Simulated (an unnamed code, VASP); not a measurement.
# Cross-check of SiC (Moissanite 3C) between VASP and the unnamed code, part 2 of 2

Wanted: the spread between two codes on one cell, functional and k mesh. The cell is taken from a series of runs on this material, whose earlier steps may have relaxed, scaled, displaced or heated it; both programs get it as it stands.

VASP 6.6.1 and the unnamed code.

So far: Starting point; VASP: zone-centre phonons, PBE, pair 1.

## Step 3: unnamed code: zone-centre phonons, PBE, pair 1

Level of this step: the unnamed code beside VASP: Kohn-Sham DFT, plane waves, PBE (unnamed code).

The unnamed code runs on its PAW soft_1 files.

The same cell, functional and mesh now go to the unnamed code, which takes its cutoff from its data sets.

The input, input.yaml:

```yaml
crystal:
  lattice:
    - [-0.0174448258, 2.1943101136, 2.1943101136]
    - [2.1943101136, -0.0174448258, 2.1943101136]
    - [2.1943101136, 2.1943101136, -0.0174448258]
  atoms:
    - { symbol: C, position: [0.7496489237, 0.7496489237, 0.7496489237] }
    - { symbol: Si, position: [0.0003510763, 0.0003510763, 0.0003510763] }
kpoints:
  mp_grid: { grid: [12, 12, 12] }
hamiltonian:
  xc: pbe
  pseudopotentials: { kind: paw, paw: { folder: soft_1 } }
scf:
  occupations: { method: fixed }
output:
  eigenvalues: true
phonons:
  method: dfpt
  dielectric: true
  rigid_motions: translations
```

The run is started by

```bash
$ dft run input.yaml --threads 4 --pin off --max-ram 10240MiB --backend cpu --events-out ev --progress --plain --runs-dir out
```

Numbers of over 12 decimals in the logs are rounded to 6 here.

Output:

```text
Engine: dft, aarch64-unknown-linux-gnu
Pseudopotentials: kind: paw
Pseudopotential: C, paw, valence charge 4, recommended cutoff 420 eV (normal), soft_1/C.paw
Pseudopotential: Si, paw, valence charge 4, recommended cutoff 420 eV (normal), soft_1/Si.paw
Functional definition: PBE
  parameter kappa = 0.804
  parameter beta = 0.066725
  exchange = pbe_x(kappa = kappa, mu = beta*pi^2/3)
  correlation = pbe_c(beta = beta)
Crystal: 2 atoms, lattice volume = 21.383 Å³
Basis set: ecut = 420 eV, 411 PW (Γ), exchange–correlation on 48×48×48 points (8 copies of the dense FFT grid, shifted against one another)
Bands: 8, of which v1, the nominal top of the filled ones, is band 4 counted from 1 (3 counted from 0)
Symmetry: 6 space group operations
k-points: 476 of 1728 (irreducible under 2 space group operations, time reversal used)
Non-local potential: C, projectors of the file, l = 0: 2, l = 1: 2, l = 2: 1
Non-local potential: Si, projectors of the file, l = 0: 2, l = 1: 2, l = 2: 1
PAW form: soft (Blöchl's): semilocal exchange-correlation on the pseudo side does not see the compensation charge
PAW one-centre angular grid: C, 110 points (default); XC on 64 Gauss nodes
PAW one-centre angular grid: Si, 110 points (default); XC on 64 Gauss nodes
Initial density: superposition of atomic densities (chi_scale 0.1, normalization cell, long waves kept (reshape's long-wave potential 0.00 eV rms))
Initial wavefunctions: pseudopotential atomic-orbital guess
Functional: x = pbe(κ = 0.804, μ = 0.219515), c = pbe(β = 0.066725)
SCF iter   1: F=—  HF=-888.564369 eV  |F-HF|=—  |Δ(HF+E_count)|=         —  Δρ=1.32e-1  dr2=4.64e0  ethr=3.10e-3  ⟨swp⟩=4.5  Hψ=26445  notcnv=0  defer=553
preconditioner: auto → none  [insulator: Δε(μ)=3.182 eV  Ē_g=14.406 eV  n_scr=0 (ndim 8)  ℏωp=22.7 eV  f_vac=0.000  ε∞_Penn≈3.5]
SCF iter   2: F=—  HF=-887.242231 eV  |F-HF|=—  |Δ(HF+E_count)|=    1.32e0  Δρ=5.00e-2  dr2=3.48e-1  ethr=3.10e-3  ⟨swp⟩=3.0  Hψ=12228  notcnv=0  defer=925
SCF iter   3: F=—  HF=-887.157487 eV  |F-HF|=—  |Δ(HF+E_count)|=   8.47e-2  Δρ=1.96e-2  dr2=4.34e-2  ethr=3.10e-3  ⟨swp⟩=2.2  Hψ=6878  notcnv=0  defer=911
SCF iter   4: F=—  HF=-887.155464 eV  |F-HF|=—  |Δ(HF+E_count)|=   2.02e-3  Δρ=1.29e-3  dr2=2.50e-4  ethr=5.43e-4  ⟨swp⟩=2.0  Hψ=4771  notcnv=0  defer=941
SCF iter   5: F=—  HF=-887.155588 eV  |F-HF|=—  |Δ(HF+E_count)|=   1.24e-4  Δρ=2.39e-4  dr2=4.11e-6  ethr=3.13e-6  ⟨swp⟩=2.4  Hψ=6552  notcnv=0  defer=941
SCF iter   6: F=—  HF=-887.155595 eV  |F-HF|=—  |Δ(HF+E_count)|=   6.41e-6  Δρ=7.04e-5  dr2=5.51e-7  ethr=5.14e-8  ⟨swp⟩=2.0  Hψ=5712  notcnv=0  defer=41
SCF iter   7: F=—  HF=-887.155594 eV  |F-HF|=—  |Δ(HF+E_count)|=   4.90e-7  Δρ=1.35e-5  dr2=1.95e-8  ethr=6.88e-9  ⟨swp⟩=2.0  Hψ=5227  notcnv=0
SCF iter   8: F=—  HF=-887.155594 eV  |F-HF|=—  |Δ(HF+E_count)|=   4.30e-9  Δρ=8.53e-7  dr2=1.02e-10  ethr=2.44e-10  ⟨swp⟩=2.0  Hψ=5616  notcnv=0
SCF iter   9: F=-887.155594 eV  HF=-887.155594 eV  |F-HF|=1.25e-12  |Δ(HF+E_count)|=  1.01e-10  Δρ=8.06e-8  dr2=6.55e-13  ethr=1.25e-12  ⟨swp⟩=7.5  Hψ=24315  notcnv=0
SCF 1 converged in 9 iterations: F = -887.155594 eV  dr2 = 6.55e-13
  greatest PAW one-centre occupation: 0.644 electrons in one spin orbital (limit 2), on the C atom at site 0 (counted from 0), in its partial waves of l = 0
NSCF: frozen V_eff on 5 k-points
DFPT response loops at Γ: preconditioner auto → none (the input reference at scf.mixing.eps_inf says where Resta's filter doesn't serve); β = 0.50; Broyden in place of MSR1
── the response to a field inside a basis, on 12×12×12 k-points: an SCF that follows is theirs, and a resumed run solves both again ──
Bands: 5, of which v1, the nominal top of the filled ones, is band 4 counted from 1 (3 counted from 0)
k-points: 182 of 1728 (time reversal used)
Initial density: handed on by an earlier stage of this run
Initial wavefunctions: pseudopotential atomic-orbital guess (no wavefunctions were taken with the density)
Eigensolver: Dense (182 Hₖ)
SCF iter   1: F=—  HF=-887.155945 eV  |F-HF|=—  |Δ(HF+E_count)|=         —  Δρ=1.74e-4  dr2=8.89e-7  ethr=1.00e-1
preconditioner: auto → none  [insulator: Δε(μ)=1.558 eV  Ē_g=10.502 eV  n_scr=0 (ndim 8)  ℏωp=22.7 eV  f_vac=0.000  ε∞_Penn≈5.7]
SCF iter   2: F=—  HF=-887.155947 eV  |F-HF|=—  |Δ(HF+E_count)|=   2.00e-6  Δρ=8.85e-5  dr2=2.36e-7  ethr=1.11e-8
SCF iter   3: F=-887.155947 eV  HF=-887.155947 eV  |F-HF|=3.48e-8  |Δ(HF+E_count)|=   7.35e-7  Δρ=1.97e-5  dr2=6.25e-8  ethr=2.95e-9
SCF 1 converged in 3 iterations: F = -887.155947 eV  dr2 = 6.25e-8
DFPT response loops at Γ: mixed as the last ones told, above
SCF converged after 9 iterations
Free energy (F): -887.155594 eV
Harris-Foulkes:  -887.155594 eV  (|F-HF|=1.25e-12)
Internal energy: -887.155594 eV  (E = F + TS)
E sigma→0 (E₀):  -887.155594 eV
Fermi energy:    9.141704 eV
--- Per-component energies (eV) ---
  E_band       = 26.090784
  E_kinetic    = 131.621912
  E_local      = -97.521011  (includes V_loc(G=0)·N_el)
  E_nonlocal   = 44.838394
  E_hartree    = 32.161855
  E_xc         = -105.082582
  E_vxc        = -107.933975  (∫ρ·V_xc dr)
  E_paw        = -611.494553  (= ΣΔE_a)
  E_vpaw       = -9.238299  (= ΣTr[D̂ρ^β])
  E_aug_tail   = 0.000055  (compensation charges beyond the density's cutoff)
  E_ewald      = -281.679664
  E_smearing   = -0.000000  (= −TS)
  E_closure    = -0.000000  (closes the sum)
  Σ components = -887.155594   (vs F -887.155594, Δ=0.00e0)
--- Band table (eV; the first three rows and the last of 476) ---
  k-point 0: bands = ["-6.0796", "9.0378", "9.0378", "9.1417", "14.8653", "16.0731", "16.0731", "16.3505"]
  k-point 1: bands = ["-5.9482", "8.3165", "8.9467", "9.0365", "15.1698", "16.2050", "16.2454", "16.4933"]
  k-point 2: bands = ["-5.5579", "6.6876", "8.7211", "8.8009", "15.1359", "16.5938", "16.7609", "17.0902"]
  k-point 475: bands = ["-2.5496", "0.7470", "7.9521", "7.9521", "14.0371", "16.0645", "16.0645", "18.8784"]
--- Phonons (Γ-DFPT): 2 representative perturbations + reference, on 476 of 1728 k-points (Σ response iterations 6) ---
  k mesh reduced under 2 symmetry operations, with k and −k counted as one. Each operation leaves every solved perturbation unchanged. A smaller set is not considered because the run solves the response to a homogeneous field
  ASR residual: 2.300e-5 → 0.000e0 eV/Å²; symmetrization residual: 4.958e-7 eV/Å²
  ASR residual per site (eV/Å²): 1.24e-5 2.30e-5
  Γ frequencies (cm⁻¹): 0.00 0.00 0.00 754.22 754.22 769.39
  ε∞ (high-frequency dielectric tensor):
        7.056650    -0.033544    -0.033544
       -0.033544     7.056650    -0.033544
       -0.033544    -0.033544     7.056650
  ε⁰ (static dielectric tensor: ions relaxed, cell fixed):
       10.487789    -0.088797    -0.088797
       -0.088797    10.487789    -0.088797
       -0.088797    -0.088797    10.487789
  ε⁰ − ε∞ (ionic part):
        3.431138    -0.055252    -0.055252
       -0.055252     3.431138    -0.055252
       -0.055252    -0.055252     3.431138
  softest optical mode at Γ: 754.22 cm⁻¹; the repairs (sum rule, projections) moved no ω² at Γ by more than (0.70 cm⁻¹)²
  Born effective charges Z* (e; rows j = field, columns β = displacement):
    site 0:
        -2.68873    0.00397    0.00397
         0.00397   -2.68873    0.00397
         0.00397    0.00397   -2.68873
    site 1:
         2.68873   -0.00397   -0.00397
        -0.00397    2.68873   -0.00397
        -0.00397   -0.00397    2.68873
  Z* charge neutrality: 7.895e-4 e pre-enforcement
  solved inside a basis spanned on kpoints, on 12×12×12 k-points, its susceptibility summed on 16×16×16: ε∞ is read to err by 2.1e-2, Z* by 1.1e-2 e (field_mesh: kpoints solves on kpoints); Z* is corrected for what the basis lacks
  optical modes at Γ without the LO–TO term, one row a degenerate level:
      ω (cm⁻¹)  modes    IR ((D/Å)²/amu)
        754.22      2            39.7664
        769.39      1            19.7075
  optical modes at Γ + LO–TO along q̂ = [1.0000, 0.0000, 0.0000]:
      ω (cm⁻¹)  modes    IR ((D/Å)²/amu)
        754.22      1            19.8832
        764.12      1            19.7724
        925.83      1            19.8183
  optical modes at Γ + LO–TO along q̂ = [0.0000, 1.0000, 0.0000]:
      ω (cm⁻¹)  modes    IR ((D/Å)²/amu)
        754.22      1            19.8832
        764.12      1            19.7724
        925.83      1            19.8183
  optical modes at Γ + LO–TO along q̂ = [0.0000, 0.0000, 1.0000]:
      ω (cm⁻¹)  modes    IR ((D/Å)²/amu)
        754.22      1            19.8832
        764.12      1            19.7724
        925.83      1            19.8183
```

Run time: 15 s. Hardware: 4 threads of Arm Neoverse V1, shared host; peak memory 0.62 GiB.

The column dr2 measures how far the density is from self-consistency, as an energy; F and HF (Harris–Foulkes) agree once it is small.

## Step 4: Side by side

Known differences besides the potentials themselves: fixed occupations in the unnamed code, narrow Gaussian smearing in VASP; VASP's response is taken on the typed mesh, the unnamed code refines its own for the field response alone; the cutoff is 420 eV in the unnamed code and 600 eV in VASP. Total energies have different zeros and are not compared.

Compared:

| quantity | unnamed code | VASP | difference |
| --- | --- | --- | --- |
| ε∞ xx | 7.06 | 7.07 | -0.15 % |
| ε∞ yy | 7.06 | 7.07 | -0.15 % |
| ε∞ zz | 7.06 | 7.07 | -0.15 % |
| Born charge of C1 (mean of the diagonal) (e) | -2.69 | -2.67 | -0.02 |
| Born charge of Si2 (mean of the diagonal) (e) | 2.69 | 2.67 | +0.02 |
| optical mode 1 to 2 (cm⁻¹) | 754.2 | 754.2 | +0.00 % |
| optical mode 3 (cm⁻¹) | 769.4 | 769.3 | +0.01 % |

Modes are paired by rising frequency, not by their patterns, so a pair may set unlike modes beside each other; they are those without the splitting of longitudinal modes.

## Step 5: unnamed code: zone-centre phonons, PBE, pair 2

Second derivatives magnify differences that forces hide, and they need a tight electronic threshold. The cell compared in this pair holds 21.77 Å³, against 21.38 Å³ for the pair before.

The cell is taken from a series of runs on this material, whose earlier steps may have relaxed, scaled, displaced or heated it; both programs get it as it stands.

input.yaml, the sections that differ from step 3:

```yaml
crystal:
  lattice:
    - [-0.0348034004, 2.1988501028, 2.1988501028]
    - [2.1988501028, -0.0348034004, 2.1988501028]
    - [2.1988501028, 2.1988501028, -0.0348034004]
  atoms:
    - { symbol: C, position: [0.7493389608, 0.7493389608, 0.7493389608] }
    - { symbol: Si, position: [0.0006610392, 0.0006610392, 0.0006610392] }
# kpoints, hamiltonian, scf, output, phonons: as in step 3
```

Output:

```text
[...]
Crystal: 2 atoms, lattice volume = 21.767 Å³
Basis set: ecut = 420 eV, 411 PW (Γ), exchange–correlation on 48×48×48 points (8 copies of the dense FFT grid, shifted against one another)
Bands: 8, of which v1, the nominal top of the filled ones, is band 4 counted from 1 (3 counted from 0)
Symmetry: 6 space group operations
k-points: 476 of 1728 (irreducible under 2 space group operations, time reversal used)
[...]
optical modes at Γ + LO–TO along q̂ = [1.0000, 0.0000, 0.0000]:
      ω (cm⁻¹)  modes    IR ((D/Å)²/amu)
[...]
optical modes at Γ + LO–TO along q̂ = [0.0000, 1.0000, 0.0000]:
      ω (cm⁻¹)  modes    IR ((D/Å)²/amu)
[...]
908.55      1            19.5981
  optical modes at Γ + LO–TO along q̂ = [0.0000, 0.0000, 1.0000]:
      ω (cm⁻¹)  modes    IR ((D/Å)²/amu)
        733.37      1            19.7389
        753.48      1            19.5392
        908.55      1            19.5981
[key lines of the parts left out:]
SCF converged after 8 iterations
Free energy (F): -887.134195 eV
Fermi energy:    8.983171 eV
```

Run time: 15 s. Hardware: 4 threads of Arm Neoverse V1, shared host; peak memory 0.62 GiB.

## Step 6: VASP: zone-centre phonons, PBE, pair 2

The same cell, functional and mesh now go to VASP, with its own data sets.

The input, INCAR:

```
SYSTEM = SiC
PREC = Accurate
ENCUT = 600
EDIFF = 1E-08
NELM = 120
ISMEAR = 0
SIGMA = 0.01
LREAL = .FALSE.
ALGO = Normal
GGA = PE
NBANDS = 10
LORBIT = 11
LWAVE = .FALSE.
LCHARG = .FALSE.
ISIF = 2
IBRION = 8
LEPSILON = .TRUE.
LASPH = .TRUE.
GGA_COMPAT = .FALSE.
EFERMI = MIDGAP
KPAR = 2
```

The input, POSCAR:

```
SiC
1.0
   -0.0348034004      2.1988501028      2.1988501028
    2.1988501028     -0.0348034004      2.1988501028
    2.1988501028      2.1988501028     -0.0348034004
C Si
1 1
Direct
    0.7493389608      0.7493389608      0.7493389608
    0.0006610392      0.0006610392      0.0006610392
```

The input, KPOINTS:

```
Automatic mesh
0
Gamma
12 12 12
0 0 0
```

The projector-augmented-wave data sets are C and Si (PBE family, release 64).

The run is started by

```bash
$ mpirun -np 2 vasp_std
```

Output:

```text
[... set-up lines as in an earlier step ...]
 entering main loop
       N       E                     dE             d eps       ncg     rms          rms(c)
DAV:   1     0.573555956730E+01    0.57356E+01   -0.42868E+03  3852   0.757E+02
DAV:   2    -0.160013434512E+02   -0.21737E+02   -0.20632E+02  4982   0.116E+02
DAV:   3    -0.167504361719E+02   -0.74909E+00   -0.74760E+00  4512   0.192E+01
DAV:   4    -0.167538658272E+02   -0.34297E-02   -0.34292E-02  4336   0.159E+00
[...]
DAV:  13    -0.150334425840E+02   -0.93275E-07   -0.13480E-07  4208   0.279E-03    0.112E-03
DAV:  14    -0.150334426004E+02   -0.16400E-07   -0.43939E-09  2292   0.454E-04    0.392E-04
DAV:  15    -0.150334426010E+02   -0.52137E-09   -0.40246E-09  2010   0.403E-04
   1 F= -.15033443E+02 E0= -.15033443E+02  d E =0.000000E+00
 Linear response reoptimize wavefunctions to high precision
DAV:   1    -0.150334425991E+02    0.18115E-08   -0.23765E-10  3060   0.120E-04
DAV:   2    -0.150334425991E+02    0.95497E-11   -0.62650E-12  1950   0.239E-05
 Linear response G [H, r] |phi>, progress :
  Direction:   1
[...]
RMM:  11    -0.123400251267E+00   -0.91830E-08    0.41978E-08 15186   0.702E-06    0.494E-07
 first order change of Fermi-energy  -0.14881E+01
 force on displaced ion       1 direction 1 : -17.135  -0.487  -0.487
 Born effective charge ion    1 direction 1 :  -2.658   0.008   0.008
 Linear response progress:
  Degree of freedom:   2/  2
       N       E                     dE             d eps       ncg     rms          rms(c)
RMM:   1    -0.158222232647E-01   -0.15822E-01   -0.42151E-03 23089   0.857E-01
RMM:   2    -0.138893806996E-01    0.19328E-02   -0.71527E-04 14661   0.196E-01    0.118E-01
RMM:   3    -0.137619163998E-01    0.12746E-03    0.61367E-05 14974   0.462E-02    0.684E-02
RMM:   4    -0.137711139458E-01   -0.91975E-05    0.68092E-05 14953   0.510E-02    0.839E-03
[...]
RMM:   9    -0.137532131249E-01   -0.93688E-07    0.43788E-08 16174   0.494E-05    0.717E-06
RMM:  10    -0.137531880959E-01    0.25029E-07    0.42186E-08 16458   0.108E-05    0.308E-06
RMM:  11    -0.137531868618E-01    0.12340E-08    0.33320E-08 14848   0.407E-06    0.378E-07
 first order change of Fermi-energy   0.14887E+01
 force on displaced ion       2 direction 1 : -17.133  -0.488  -0.488
 Born effective charge ion    2 direction 1 :   2.657  -0.008  -0.008
 Born effective charges drift removed
 Linear response finished
```

From OUTCAR (step 6):

```text
  Total       -0.9743729     -0.9743729     -0.9743729      0.4792321      0.4792321      0.4792321
  in kB      -71.7181745    -71.7181745    -71.7181745     35.2736152     35.2736152     35.2736152
  external PRESSURE =     -71.7181745 kB  Pullay stress =       0.0000000 kB

 POSITION                                       TOTAL-FORCE (eV/Angst)
 -----------------------------------------------------------------------------------
      3.26929      3.26929      3.26929         0.000195      0.000195      0.000195
      0.00288      0.00288      0.00288        -0.000195     -0.000195     -0.000195
 -----------------------------------------------------------------------------------
    total drift:                               -0.000070     -0.000070     -0.000070

 MACROSCOPIC STATIC DIELECTRIC TENSOR (including local field effects in DFT)
 ------------------------------------------------------
           7.130980    -0.067803    -0.067803
          -0.067803     7.130980    -0.067803
          -0.067803    -0.067803     7.130980
 ------------------------------------------------------

 MACROSCOPIC STATIC DIELECTRIC TENSOR IONIC CONTRIBUTION
 ------------------------------------------------------
           3.432746    -0.114374    -0.114374
          -0.114374     3.432746    -0.114374
          -0.114374    -0.114374     3.432746
 ------------------------------------------------------

[... 1 part as in an earlier step ...]

[... 1 further part left out ...]
```

## Step 7: Comparison

Both answers:

```csv
quantity,unnamed code,VASP,difference
ε∞ xx,7.12,7.13,-0.14 %
ε∞ yy,7.12,7.13,-0.14 %
ε∞ zz,7.12,7.13,-0.14 %
Born charge of C1 (mean of the diagonal) (e),-2.68,-2.66,-0.02
Born charge of Si2 (mean of the diagonal) (e),2.68,2.66,+0.02
optical mode 1 to 2 (cm⁻¹),733.4,733.5,-0.02 %
optical mode 3 (cm⁻¹),765.1,765.1,+0.00 %
```

Modes are paired by rising frequency, not by their patterns, so a pair may set unlike modes beside each other; they are those without the splitting of longitudinal modes.

## Step 8: Summary of results

```yaml
r_m_s_difference_of_the_optical_zone_centre_modes_each_program_s_sorted_by_frequency_zone_centre_phonons_pbe_pair_1: 0.057 cm⁻¹
r_m_s_difference_of_the_optical_zone_centre_modes_each_program_s_sorted_by_frequency_zone_centre_phonons_pbe_pair_2: 0.14 cm⁻¹
```

What this shows: The r.m.s. difference of the optical zone-centre modes, each program's sorted by frequency is 0.057 cm⁻¹ (zone-centre phonons, PBE, pair 1). Such differences can come from data sets, numerical settings and the points named under the comparisons, not from the functional's error against experiment.

[Lines on the potential files, build, host, timing and source positions are cut from VASP's logs without a mark.]

[Logs are printed without paths, hosts, clocks, repeated set-up lines and the standing remarks that a program may print on its own settings, such as how far it seeks lower states.]

[Hosts, paths, dates, database ids (printed as entryN), source tags and the programs' standing remarks are cut or masked in the printed files.]

[VASP runs that did not converge can be left out without a line of their own.]
